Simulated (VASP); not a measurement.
Write the native input for VASP 6.6.1 that does the following.

```
Task                   : single point
Functional             : PBE
Potentials or basis    : VASP PAW PBE potentials, release 64 (Pt)
Cutoff                 : 520 eV
k mesh                 : 7 × 7 × 1
Occupations            : methfessel-paxton, width 0.1 eV
Spin                   : no spin polarisation
Dipole correction      : yes
Further INCAR settings : ALGO = Normal; EDIFF = 1e-06; NBANDS = 39
```

The structure of Pt lies in POSCAR:

```
Pt
1.0
    2.7731313745      0.0000000000      0.0000000000
    0.0000000000      2.7731313745      0.0000000000
    0.0000000000      0.0000000000     25.8045000000
Pt
6
Direct
    0.0000000000      0.0000000000      0.3100234455
    0.5000000000      0.5000000000      0.3860140673
    1.0000000000      1.0000000000      0.4620046891
    0.5000000000      0.5000000000      0.5379953109
    1.0000000000      1.0000000000      0.6139859327
    0.5000000000      0.5000000000      0.6899765545
```

The slab is cut from a database's or a generator's crystal, which needn't be the stable form of the element.

These files were run (other wordings do the same):

INCAR

```
PREC     = Accurate       # precision mode
ENCUT    = 520            # plane-wave cutoff, eV
EDIFF    = 1E-6           # SCF threshold, eV
ISMEAR   = 1              # smearing method
SIGMA    = 0.1            # smearing width, eV
LREAL    = F              # projectors in reciprocal space
LASPH    = T              # aspherical terms in the spheres
NELM     = 100            # most SCF steps
ALGO     = Normal         # electronic algorithm
ISIF     = 2              # what is computed and relaxed
LWAVE    = F              # write WAVECAR
LCHARG   = F              # write CHGCAR
LDIPOL   = T            
IDIPOL   = 3            
DIPOL    = 0.5 0.5 0.500
GGA      = PE             # functional
NBANDS   = 39             # bands
```

KPOINTS

```
Automatic mesh
0
Gamma
  7 7 1
```

Potentials or basis: VASP PAW PBE potentials, release 64 (Pt).

The run is started by

```console
$ cat potpaw_PBE.64/Pt/POTCAR > POTCAR
$ mpirun -np 1 vasp_std > vasp.out
```

It gave:

```json
{
  "Largest force": "0.203 eV/Å",
  "Band gap on the k mesh": "none (metal or under the smearing width)"
}
```

Run time: 4.1 min on 1 thread of AMD EPYC 7R13 (shared host), peak memory 0.3 GiB.
